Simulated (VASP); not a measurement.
# CeSb (Fm-3m) in VASP: further runs

Runs on CeSb. Level: PBE. Tasks: single point.

All numbers are computed with VASP 6.6.1; they aren't measurements. Logs are shortened: lines on timing, memory, paths and dates and some standing lists are left out, and cuts for length are marked.

**1. Starting point**

The structure is cubic, space group Fm-3m (No. 225). Conventional cell: a = 6.486 Å, b = 6.486 Å, c = 6.486 Å, α = 90.00°, β = 90.00°, γ = 90.00°. Ce (site symmetry m-3m) is surrounded by 6 Sb at 3.24 Å. Around Sb (site symmetry m-3m) lie 6 Ce at 3.24 Å.

The cell is a database's computed one.

**2. Single point, PBE, collinear spin, typed start**

The input, INCAR:

```
PREC = Accurate ; ENCUT = 520
EDIFF = 1E-7 ; ISMEAR = -1
SIGMA = 0.05 ; LREAL = F
LASPH = T ; NELM = 150
ALGO = Normal ; ISIF = 2
LWAVE = F ; LCHARG = F
ISPIN = 2 ; MAGMOM = 1 0
LORBIT = 11 ; LMAXMIX = 6
GGA = PE ; NBANDS = 20
```

The input, KPOINTS:

```
regular mesh
0
Gamma
  9 9 9
```

The input, POSCAR:

```
CeSb
1.0
    0.0000000000      3.2431410706      3.2431410706
    3.2431410706      0.0000000000      3.2431410706
    3.2431410706      3.2431410706      0.0000000000
Ce Sb
1 1
Direct
    0.0000000000      0.0000000000      0.0000000000
    0.5000000000      0.5000000000      0.5000000000
```

Potentials or basis: VASP PAW PBE potentials, release 64 (Ce, Sb).

Started as:

```bash
cat potpaw_PBE.64/Ce/POTCAR potpaw_PBE.64/Sb/POTCAR > POTCAR
mpirun -np 1 vasp_std > vasp.out
```

OUTCAR:

```text
PREC = Accurate
   ENCUT = 520
   EDIFF = 1E-7
   ISMEAR = -1
   LREAL = F
   LASPH = T
   NELM = 150
   ISIF = 2
   ISPIN = 2
   LORBIT = 11
   GGA = PE

 ion  position               nearest neighbor table
   1  0.000  0.000  0.000-   2 3.24   2 3.24   2 3.24   2 3.24   2 3.24   2 3.24
   2  0.500  0.500  0.500-   1 3.24   1 3.24   1 3.24   1 3.24   1 3.24   1 3.24

  LATTYP: Found a face centered cubic cell.
 ALAT       =     6.4862821412

  Lattice vectors:

 A1 = (   0.0000000000,   3.2431410706,   3.2431410706)
 A2 = (   3.2431410706,   0.0000000000,   3.2431410706)
 A3 = (   3.2431410706,   3.2431410706,   0.0000000000)

Analysis of symmetry for initial positions (statically):
=====================================================================
 Subroutine PRICEL returns:
 Original cell was already a primitive cell.

 Routine SETGRP: Setting up the symmetry group for a
 face centered cubic supercell.

 Subroutine GETGRP returns: Found 48 space group operations
 (whereof 48 operations were pure point group operations)
 out of a pool of 48 trial point group operations.

The static configuration has the point symmetry O_h .

Analysis of symmetry for dynamics (positions and initial velocities):
=====================================================================
 Subroutine PRICEL returns:
 Original cell was already a primitive cell.

 Routine SETGRP: Setting up the symmetry group for a
 face centered cubic supercell.

 Subroutine GETGRP returns: Found 48 space group operations
 (whereof 48 operations were pure point group operations)
 out of a pool of 48 trial point group operations.

The dynamic configuration has the point symmetry O_h .

Analysis of structural, dynamic, and magnetic symmetry:
=====================================================================
 Subroutine PRICEL returns:
 Original cell was already a primitive cell.

 Routine SETGRP: Setting up the symmetry group for a
 face centered cubic supercell.

 Subroutine GETGRP returns: Found 48 space group operations
 (whereof 48 operations were pure point group operations)
 out of a pool of 48 trial point group operations.

The overall configuration has the point symmetry O_h .

 Subroutine INISYM returns: Found 48 space group operations
 (whereof 48 operations are pure point group operations),
 and found     1 'primitive' translations

----------------------------------------------------------------------------------------

                                     Primitive cell

  volume of cell :      68.2225

  direct lattice vectors                    reciprocal lattice vectors
     0.000000000  3.243141071  3.243141071    -0.154171524  0.154171524  0.154171524
     3.243141071  0.000000000  3.243141071     0.154171524 -0.154171524  0.154171524
     3.243141071  3.243141071  0.000000000     0.154171524  0.154171524 -0.154171524

  length of vectors
     4.586494087  4.586494087  4.586494087     0.267032912  0.267032912  0.267032912

  position of ions in fractional coordinates (direct lattice)
     0.000000000  0.000000000  0.000000000
     0.500000000  0.500000000  0.500000000

  ion indices of the primitive-cell ions
   primitive index   ion index
                 1           1
                 2           2

----------------------------------------------------------------------------------------

 KPOINTS: regular mesh

Automatic generation of k-mesh.
 Grid dimensions read from file:
 generate k-points for:    9    9    9

 Generating k-lattice:

  Cartesian coordinates                     Fractional coordinates (reciprocal lattice)
    -0.017130169  0.017130169  0.017130169     0.111111111  0.000000000  0.000000000
     0.017130169 -0.017130169  0.017130169     0.000000000  0.111111111  0.000000000
     0.017130169  0.017130169 -0.017130169     0.000000000  0.000000000  0.111111111

  Length of vectors
     0.029670324  0.029670324  0.029670324

  Shift w.r.t. Gamma in fractional coordinates (k-lattice)
     0.000000000  0.000000000  0.000000000

 Subroutine IBZKPT returns following result:
 ===========================================

 Found     35 irreducible k-points:

 Following reciprocal coordinates:
            Coordinates               Weight
  0.000000  0.000000  0.000000      1.000000
  0.111111  0.000000  0.000000      8.000000
  0.222222  0.000000  0.000000      8.000000
  0.333333  0.000000  0.000000      8.000000
  0.444444  0.000000  0.000000      8.000000
  0.111111  0.111111  0.000000      6.000000
[... 16 lines left out ...]
 -0.333333  0.333333  0.000000     12.000000
  0.444444  0.444444  0.000000      6.000000
 [... further k-points ...]
   k-points           NKPTS =     35   k-points in BZ     NKDIM =     35   number of bands    NBANDS=     20
   number of dos      NEDOS =    301   number of ions     NIONS =      2
   total plane-waves  NPLWV =  46656
   dimension x,y,z NGX =    36 NGY =   36 NGZ =   36
   dimension x,y,z NGXF=    72 NGYF=   72 NGZF=   72
   ions per type =               1   1
   NGX,Y,Z   is equivalent  to a cutoff of  13.05, 13.05, 13.05 a.u.
   NGXF,Y,Z  is equivalent  to a cutoff of  26.10, 26.10, 26.10 a.u.
 SYSTEM =  unknown system
   PREC   = accura    normal or accurate (medium, high low for compatibility)
   ISTART =      0    job   : 0-new  1-cont  2-samecut
   ICHARG =      2    charge: 1-file 2-atom 10-const
   ISPIN  =      2    spin polarized calculation?
   LNONCOLLINEAR =      F non collinear calculations
   LSORBIT =      F    spin-orbit coupling
   LASPH  =      T    aspherical Exc in radial PAW
   ENCUT  =  520.0 eV  38.22 Ry    6.18 a.u.   8.53  8.53  8.53*2*pi/ulx,y,z
   NELM   =    150;   NELMIN=  2; NELMDL= -5     # of ELM steps
   EDIFF  = 0.1E-06   stopping-criterion for ELM
   LREAL  =      F    real-space projection
   EDIFFG = 0.1E-05   stopping-criterion for IOM
   NSW    =      0    number of steps for IOM
   IBRION =     -1    ionic relax: 0-MD 1-quasi-New 2-CG
   NFREE  =      0    steps in history (QN), initial steepest desc. (CG)
   ISIF   =      2    stress and relaxation
   ISYM   =      2    0-nonsym 1-usesym 2-fastsym
   POTIM  = 0.5000    time-step for ionic-motion
   TEBEG  =    0.0;   TEEND  =   0.0 temperature during run
   PSTRESS=    0.0 pullay stress
   NELECT =      17.0000    total number of electrons
   NUPDOWN=      -1.0000    fix difference up-down
   EMIN   =  10.00;   EMAX   =-10.00  energy-range for DOS
   EFERMI =   0.00;   METHOD = LEGACY
   ISMEAR =    -1;   SIGMA  =   0.05  broadening in eV -4-tet -1-fermi 0-gaus
   EFERMI_NEDOS =   21; number of points for ismear=-14 and -15
   IALGO  =     38    algorithm
   IMIX   =      4    mixing-type and parameters
     AMIX     =   0.40;   BMIX     =  1.00
     AMIX_MAG =   1.60;   BMIX_MAG =  1.00
  volume/ion in A,a.u.               =      34.11       230.19
  Fermi-wavevector in a.u.,A,eV,Ry     =   1.030185  1.946768 14.439612  1.061282
  Thomas-Fermi vector in A             =   2.164271
   LORBIT       =     11    0 simple, 1 ext, 2 COOP (PROOUT), +10 PAW based schemes
   GGA     = PE    functional components
   LHFCALC =     F    Hartree Fock is set to
   AEXX    =    0.0000 exact exchange contribution
   IVDW    =     0    specifies the selected vdW correction
   LEPSILON=     F    determine dielectric tensor
   LRPA    =     F    only Hartree local field effects (RPA)
 spin polarized calculation
  energy-cutoff  :      520.00
  volume of cell :       68.22
 maximum number of plane-waves:      1855
 NGX is ok and might be reduce to    36
   NGX = 17   NGY = 17   NGZ = 17

 number of electron      17.0000000 magnetization       0.8921924

 Free energy of the ion-electron system (eV)
  ---------------------------------------------------
  ext. energy  EPLUGINS =         0.00000000
  ---------------------------------------------------
  free energy    TOTEN  =       -12.15929463 eV

  energy without entropy =      -12.07168200  energy(sigma->0) =      -12.11548831

 E-fermi :   6.2017     XC(G=0):  -9.5071

 val. band max:        6.2004869721   @ k =  -0.1111   0.1111   0.0000
 cond. band min:       6.2025446262   @ k =  -0.2222   0.1111   0.0000
 fundamental gap:      0.0020576541
 Fermi energy:         6.2017017413

 spin component 1

 k-point     1 :       0.0000    0.0000    0.0000
  band No.  band energies     occupation
      1     -28.8118      1.00000
      2     -11.4955      1.00000
      3     -11.4955      1.00000
      4     -11.4955      1.00000
      5      -3.1036      1.00000
      6       5.5556      1.00000
[... 12 lines left out ...]
     19       7.7339      0.00000
     20       7.7339      0.00000
[... 507 lines left out ...]
 k-point    24 :       0.4444    0.4444    0.0000
  band No.  band energies     occupation
      1     -28.7950      1.00000
      2     -11.6788      1.00000
      3     -11.5687      1.00000
      4     -11.5687      1.00000
      5      -2.4502      1.00000
      6       4.0896      1.00000
[... 12 lines left out ...]
     19       9.7450      0.00000
     20      10.1618      0.00000

 [... further k-points ...]

 spin component 2

 k-point     1 :       0.0000    0.0000    0.0000
  band No.  band energies     occupation
      1     -28.4014      1.00000
      2     -11.1678      1.00000
      3     -11.1678      1.00000
      4     -11.1678      1.00000
      5      -3.1073      1.00000
      6       5.7830      0.99977
[... 12 lines left out ...]
     19       7.9956      0.00000
     20       7.9956      0.00000
[... 507 lines left out ...]
 k-point    24 :       0.4444    0.4444    0.0000
  band No.  band energies     occupation
      1     -28.3838      1.00000
      2     -11.3584      1.00000
      3     -11.2439      1.00000
      4     -11.2439      1.00000
      5      -2.4753      1.00000
      6       4.1485      1.00000
[... 12 lines left out ...]
     19       9.9883      0.00000
     20      10.2981      0.00000

 [... further k-points ...]

------------------------ aborting loop because EDIFF is reached ----------------------------------------

  FORCE on cell =-STRESS in cart. coord.  units (eV):
  Direction    XX          YY          ZZ          XY          YZ          ZX
  --------------------------------------------------------------------------------------
  -------------------------------------------------------------------------------------
  Total       -1.0627488     -1.0627488     -1.0627488      0.0000000     -0.0000000     -0.0000000
  in kB      -24.9582244    -24.9582244    -24.9582244      0.0000000     -0.0000000     -0.0000000
  external PRESSURE =     -24.9582244 kB  Pullay stress =       0.0000000 kB

 VOLUME and BASIS-vectors are now :
 -----------------------------------------------------------------------------
  energy-cutoff  :      520.00
  volume of cell :       68.22
      direct lattice vectors                 reciprocal lattice vectors
     0.000000000  3.243141071  3.243141071    -0.154171524  0.154171524  0.154171524
     3.243141071  0.000000000  3.243141071     0.154171524 -0.154171524  0.154171524
     3.243141071  3.243141071  0.000000000     0.154171524  0.154171524 -0.154171524

 POSITION                                       TOTAL-FORCE (eV/Angst)
 -----------------------------------------------------------------------------------
      0.00000      0.00000      0.00000         0.000000      0.000000      0.000000
      3.24314      3.24314      3.24314         0.000000      0.000000      0.000000
 -----------------------------------------------------------------------------------
    total drift:                               -0.000000      0.000000      0.000000

  FREE ENERGIE OF THE ION-ELECTRON SYSTEM (eV)
  ---------------------------------------------------
  free  energy   TOTEN  =       -12.1592946266 eV

  energy  without entropy=      -12.0716820013  energy(sigma->0) =      -12.11548831

 total charge

# of ion       s       p       d       f       tot
--------------------------------------------------
    1        2.034   5.709   0.723   1.060   9.526
    2        1.125   1.390   0.012   0.000   2.528
--------------------------------------------------
tot          3.159   7.099   0.736   1.060  12.053

 magnetization (x)

# of ion       s       p       d       f       tot
--------------------------------------------------
    1       -0.003  -0.005   0.041   0.803   0.836
    2       -0.003  -0.032   0.003   0.000  -0.032
--------------------------------------------------
tot         -0.006  -0.037   0.044   0.803   0.804
```

It took 3.7 min on 1 thread of Intel Xeon Platinum 8259CL at 2.50GHz (Skylake/Cascade Lake), shared host; peak memory 0.3 GiB.

Results:

```
Free energy                                           : -12.1593 eV
Pressure                                              : -2.5 GPa
Band gap on the k mesh                                : none (metal or under the smearing width)
Net moment                                            : 0.89 μB per cell
Site moments                                          : Ce +0.84; Sb -0.03 μB
Valence electrons inside the program's atomic spheres : Ce 9.53; Sb 2.53
```

Levels at points of the mesh, in eV from the Fermi level:
Spin up:
```
           k point  band 6  band 7  band 8  band 9  band 10  band 11  band 12  band 13
(0.00, 0.00, 0.00)   -0.65   -0.65   -0.65    0.03     0.20     0.20     0.20     0.85
```
Spin down:
| k point | band 4 | band 5 | band 6 | band 7 | band 8 | band 9 | band 10 | band 11 | band 12 | band 13 |
| --- | --- | --- | --- | --- | --- | --- | --- | --- | --- | --- |
| (0.00, 0.00, 0.00) | -17.37 | -9.31 | -0.42 | -0.42 | -0.42 | 0.57 | 0.79 | 0.79 | 0.79 | 1.03 |

Caveat: the magnetic or orbital state may not be the lowest; spin-orbit coupling is left out, which moves the levels of the heavy elements; without U or exact exchange the f levels are misplaced, which can shift volumes.

**3. Single point, PBE, collinear spin, typed start (volume scaled by 0.98)**

The input, INCAR:

```
SYSTEM = CeSb
PREC = Accurate ; ENCUT = 520
EDIFF = 1E-6 ; ISMEAR = -1
SIGMA = 0.05 ; LREAL = .FALSE.
LASPH = .TRUE. ; NELM = 150
ALGO = Fast ; ISIF = 2
LWAVE = .FALSE. ; LCHARG = .FALSE.
ISPIN = 2 ; MAGMOM = 1 0
LORBIT = 11 ; LMAXMIX = 6
GGA = PE ; NBANDS = 20
```

The input, KPOINTS:

```
regular mesh
0
G
  9 9 9
  0 0 0
```

The input, POSCAR:

```
CeSb
1.0
    0.0000000000      3.2213743673      3.2213743673
    3.2213743673      0.0000000000      3.2213743673
    3.2213743673      3.2213743673      0.0000000000
Ce Sb
1 1
Direct
    0.0000000000      0.0000000000      0.0000000000
    0.5000000000      0.5000000000      0.5000000000
```

Potentials or basis: VASP PAW PBE potentials, release 64 (Ce, Sb).

Started as:

```bash
cat potpaw_PBE.64/Ce/POTCAR potpaw_PBE.64/Sb/POTCAR > POTCAR
mpirun -np 1 vasp_std > vasp.out
```

OUTCAR:

```text
SYSTEM = CeSb
   PREC = Accurate
   ENCUT = 520
   EDIFF = 1E-6
   ISMEAR = -1
   LREAL = .FALSE.
   LASPH = .TRUE.
   NELM = 150
   ISIF = 2
   ISPIN = 2
   LORBIT = 11
   GGA = PE

 ion  position               nearest neighbor table
   1  0.000  0.000  0.000-   2 3.22   2 3.22   2 3.22   2 3.22   2 3.22   2 3.22
   2  0.500  0.500  0.500-   1 3.22   1 3.22   1 3.22   1 3.22   1 3.22   1 3.22

  LATTYP: Found a face centered cubic cell.
 ALAT       =     6.4427487346

  Lattice vectors:

 A1 = (   0.0000000000,   3.2213743673,   3.2213743673)
 A2 = (   3.2213743673,   0.0000000000,   3.2213743673)
 A3 = (   3.2213743673,   3.2213743673,   0.0000000000)

Analysis of symmetry for initial positions (statically):
=====================================================================
 Subroutine PRICEL returns:
 Original cell was already a primitive cell.
[... 755 lines left out ...]
      3     -10.9618      1.00000
      4     -10.9618      1.00000
      5      -2.9824      1.00000
      6       5.9513      0.99982
[... 541 lines left out ...]
     19      10.2337      0.00000
     20      10.5929      0.00000

 [... further k-points ...]

------------------------ aborting loop because EDIFF is reached ----------------------------------------

  FORCE on cell =-STRESS in cart. coord.  units (eV):
  Direction    XX          YY          ZZ          XY          YZ          ZX
  --------------------------------------------------------------------------------------
  -------------------------------------------------------------------------------------
  Total       -0.6800871     -0.6800871     -0.6800871     -0.0000000      0.0000000     -0.0000000
  in kB      -16.2975191    -16.2975191    -16.2975191     -0.0000000      0.0000000     -0.0000000
  external PRESSURE =     -16.2975191 kB  Pullay stress =       0.0000000 kB

 VOLUME and BASIS-vectors are now :
 -----------------------------------------------------------------------------
  energy-cutoff  :      520.00
  volume of cell :       66.86
      direct lattice vectors                 reciprocal lattice vectors
     0.000000000  3.221374367  3.221374367    -0.155213255  0.155213255  0.155213255
     3.221374367  0.000000000  3.221374367     0.155213255 -0.155213255  0.155213255
     3.221374367  3.221374367  0.000000000     0.155213255  0.155213255 -0.155213255

 POSITION                                       TOTAL-FORCE (eV/Angst)
 -----------------------------------------------------------------------------------
      0.00000      0.00000      0.00000        -0.000000      0.000000      0.000000
      3.22137      3.22137      3.22137         0.000000     -0.000000     -0.000000
 -----------------------------------------------------------------------------------
    total drift:                               -0.000000      0.000000      0.000000

  FREE ENERGIE OF THE ION-ELECTRON SYSTEM (eV)
  ---------------------------------------------------
  free  energy   TOTEN  =       -12.1761945449 eV

  energy  without entropy=      -12.0921704858  energy(sigma->0) =      -12.13418252

 total charge

# of ion       s       p       d       f       tot
--------------------------------------------------
    1        2.033   5.709   0.744   1.052   9.538
    2        1.126   1.398   0.013   0.000   2.537
--------------------------------------------------
tot          3.159   7.107   0.757   1.052  12.075

 magnetization (x)

# of ion       s       p       d       f       tot
--------------------------------------------------
    1       -0.003  -0.005   0.042   0.784   0.817
    2       -0.003  -0.031   0.003   0.000  -0.031
--------------------------------------------------
tot         -0.006  -0.036   0.044   0.784   0.786
```

OSZICAR:

```text
N       E                     dE             d eps       ncg     rms          rms(c)
DAV:   1     0.129667261827E+03    0.12967E+03   -0.63902E+03  2808   0.859E+02
DAV:   2     0.591966225938E+01   -0.12375E+03   -0.10838E+03  3636   0.161E+02
DAV:   3    -0.116863441594E+02   -0.17606E+02   -0.17054E+02  3200   0.755E+01
[... 20 lines left out ...]
RMM:  24    -0.121761742211E+02   -0.35273E-04   -0.79745E-05  4050   0.488E-02    0.691E-02
RMM:  25    -0.121761867821E+02   -0.12561E-04   -0.67174E-05  4191   0.515E-02    0.250E-02
RMM:  26    -0.121761912420E+02   -0.44599E-05   -0.43230E-05  4123   0.220E-02    0.151E-02
RMM:  27    -0.121761928845E+02   -0.16424E-05   -0.20430E-05  3640   0.185E-02    0.109E-02
RMM:  28    -0.121761941022E+02   -0.12177E-05   -0.17801E-05  3609   0.169E-02    0.416E-03
RMM:  29    -0.121761945449E+02   -0.44271E-06   -0.93724E-06  2817   0.122E-02
   1 F= -.12176195E+02 E0= -.12134183E+02  d E =-.840241E-01  mag=     0.8756
```

Wall time 5.4 min (1 thread of Intel Xeon Platinum 8259CL at 2.50GHz (Skylake/Cascade Lake), shared host); peak memory 0.3 GiB.

What came out:

* Free energy: -12.1762 eV
* Pressure: -1.6 GPa
* Band gap on the k mesh: none (metal or under the smearing width)
* Net moment: 0.88 μB per cell
* Site moments: Ce +0.82; Sb -0.03 μB
* Valence electrons inside the program's atomic spheres: Ce 9.54; Sb 2.54

Caveat: the magnetic or orbital state may not be the lowest; spin-orbit coupling is left out, which moves the levels of the heavy elements; without U or exact exchange the f levels are misplaced, which can shift volumes. The state reached can hang on the start; a lower one may exist.
